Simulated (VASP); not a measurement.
# VASP 6.6.1 run: H3BrO

INCAR

```
NELM = 55
IBRION = -1
LREAL = Auto
NBANDS = 16
LWAVE = .FALSE.
ISIF = 2
NSW = 0
SIGMA = 0.02
LASPH = .TRUE.
EDIFF = 1E-5
PREC = Accurate
ISMEAR = -1
LCHARG = .FALSE.
GGA = PE
ENCUT = 520
```

KPOINTS

```
KPOINTS created by Atomic Simulation Environment
0
Gamma
6 6 6
0 0 0
```

POSCAR

```
H  Br O
 1.0000000000000000
     3.2853180500999999   -2.5765183312000000    0.1448882263000000
     3.2853180500999999    2.5765183312000000    0.1448882263000000
    -1.4480935301000000    0.0000000000000000    3.8354469856000000
 H   Br  O
   3   1   1
Cartesian
  1.5447418161225370  0.0000000000000000  1.4559354146111667
  2.1516129211583261 -0.8305352290652620  2.7553894418901503
  2.1516129211583266  0.8305352290652619  2.7553894418901503
 -1.3444628951119972  0.0000000000000000  3.7707326875747000
  2.2505757808572557 -0.0000000000000001  2.1842773078882964
```

The recommended PBE PAW datasets give the neutral cell 16 valence electrons.

Command

```
mpirun -np 1 vasp_std
```

OSZICAR

```
N       E                     dE             d eps       ncg     rms          rms(c)
DAV:   1     0.641217147926E+02    0.64122E+02   -0.69595E+03  2176   0.845E+02
DAV:   2    -0.164938798709E+02   -0.80616E+02   -0.74940E+02  3032   0.182E+02
DAV:   3    -0.216019309568E+02   -0.51081E+01   -0.50910E+01  2712   0.453E+01
DAV:   4    -0.216363392839E+02   -0.34408E-01   -0.34406E-01  2744   0.443E+00
DAV:   5    -0.216365816612E+02   -0.24238E-03   -0.24237E-03  2760   0.350E-01    0.696E+00
DAV:   6    -0.206566180175E+02    0.97996E+00   -0.23199E+00  2312   0.122E+01    0.294E+00
DAV:   7    -0.206468943349E+02    0.97237E-02   -0.13277E-01  2640   0.259E+00    0.183E+00
DAV:   8    -0.206580146526E+02   -0.11120E-01   -0.28286E-02  2640   0.117E+00    0.351E-01
DAV:   9    -0.206594702411E+02   -0.14556E-02   -0.14226E-03  2936   0.344E-01    0.976E-02
DAV:  10    -0.206598603027E+02   -0.39006E-03   -0.43235E-04  2416   0.158E-01    0.409E-02
DAV:  11    -0.206598974310E+02   -0.37128E-04   -0.31378E-05  2928   0.455E-02    0.161E-02
DAV:  12    -0.206599138227E+02   -0.16392E-04   -0.21224E-05  2344   0.340E-02    0.383E-03
DAV:  13    -0.206599141447E+02   -0.32202E-06   -0.89280E-07  2040   0.860E-03
   1 F= -.20659914E+02 E0= -.20659914E+02  d E =-.160356E-11
```

From OUTCAR

```
k-points           NKPTS =     68   k-points in BZ     NKDIM =     68   number of bands    NBANDS=     16

   NELECT =      16.0000    total number of electrons

   dimension x,y,z NGX =    32 NGY =   32 NGZ =   30
   dimension x,y,z NGXF=    64 NGYF=   64 NGZF=   60

  energy-cutoff  :      520.00
  volume of cell :       66.01
      direct lattice vectors                 reciprocal lattice vectors
     3.285318050 -2.576518331  0.144888226     0.149699641 -0.194060331  0.056519900
     3.285318050  2.576518331  0.144888226     0.149699641  0.194060331  0.056519900
    -1.448093530  0.000000000  3.835446986    -0.011310137  0.000000000  0.256455602

 k-points in reciprocal lattice and weights: KPOINTS created by Atomic Simulation Env
   0.00000000  0.00000000  0.00000000       0.005
   0.16666667  0.00000000 -0.00000000       0.019
   0.33333333  0.00000000  0.00000000       0.019
   0.50000000  0.00000000  0.00000000       0.009
   0.16666667  0.16666667 -0.00000000       0.009
   0.33333333  0.16666667  0.00000000       0.019
   0.50000000  0.16666667 -0.00000000       0.019
  -0.33333333  0.16666667 -0.00000000       0.019
   ...

 E-fermi :  -0.8045

 k-point     1 :       0.0000    0.0000    0.0000
  band No.  band energies     occupation
      1     -23.1921      2.00000
      2     -14.0970      2.00000
      3     -10.2191      2.00000
      4     -10.1718      2.00000
      5      -5.3281      2.00000
      6      -1.8418      2.00000
      7      -1.7977      2.00000
      8      -1.2404      2.00000
      9       3.0656      0.00000
     10       6.7803      0.00000
     11       6.9504      0.00000
     12       8.2281      0.00000
     13       8.3788      0.00000
     14      10.9271      0.00000
     15      11.7745      0.00000
     16      12.9402      0.00000

 k-point     2 :       0.1667    0.0000   -0.0000
  band No.  band energies     occupation
      1     -23.1859      2.00000
      2     -14.1306      2.00000
      3     -10.1838      2.00000
      4     -10.1178      2.00000
      5      -5.3534      2.00000
      6      -2.2108      2.00000
      7      -1.8351      2.00000
      8      -1.3181      2.00000
      9       3.7069      0.00000
     10       6.9697      0.00000
     11       7.0838      0.00000
     12       8.3547      0.00000
     13       8.4779      0.00000
     14      10.2714      0.00000
     15      11.6545      0.00000
     16      12.1129      0.00000

 k-point     3 :       0.3333    0.0000    0.0000
  band No.  band energies     occupation
      1     -23.1738      2.00000
      2     -14.1959      2.00000
      3     -10.1661      2.00000
      4      -9.9509      2.00000
      5      -5.4069      2.00000
      6      -2.8831      2.00000
      7      -1.8880      2.00000
      8      -1.3801      2.00000
      9       4.9528      0.00000
     10       7.2141      0.00000
     11       7.4206      0.00000
     12       8.3749      0.00000
     13       8.6755      0.00000
     14       9.6064      0.00000
     15      10.9776      0.00000
     16      12.0688      0.00000

 ...

  Total        0.5888840      0.6754561      0.7851952      0.0000000      0.0000000      0.0667989
  in kB       14.2926209     16.3937866     19.0572282      0.0000000      0.0000000      1.6212548
  external PRESSURE =      16.5812119 kB  Pullay stress =       0.0000000 kB

 POSITION                                       TOTAL-FORCE (eV/Angst)
 -----------------------------------------------------------------------------------
      1.54474      0.00000      1.45594        -0.291040      0.000000     -0.347632
      2.15161     -0.83054      2.75539        -0.014226     -0.381000      0.245215
      2.15161      0.83054      2.75539        -0.014226      0.381000      0.245215
     -1.34446      0.00000      3.77073         0.040307      0.000000     -0.020180
      2.25058      0.00000      2.18428         0.279184      0.000000     -0.122618
 -----------------------------------------------------------------------------------
    total drift:                                0.000725      0.000000     -0.002411

  FREE ENERGIE OF THE ION-ELECTRON SYSTEM (eV)
  ---------------------------------------------------
  free  energy   TOTEN  =       -20.6599141447 eV

  energy  without entropy=      -20.6599141447  energy(sigma->0) =      -20.65991414
```

It converged. Results: gap between bands v and c on the k mesh 4.31 eV; least direct gap on the k mesh 4.31 eV; pressure 1.7 GPa; largest force 0.45 eV/Å. Band v is the last that the valence electrons fill when counted band by band, and c is the next.

On sound settings PBE gives a gap of 4.31 eV on its mesh and a pressure of 1.7 GPa for the intended cell.

The run took about 52 s on one core of a shared host (Intel Xeon Platinum 8488C) and held 0.2 GiB at most.
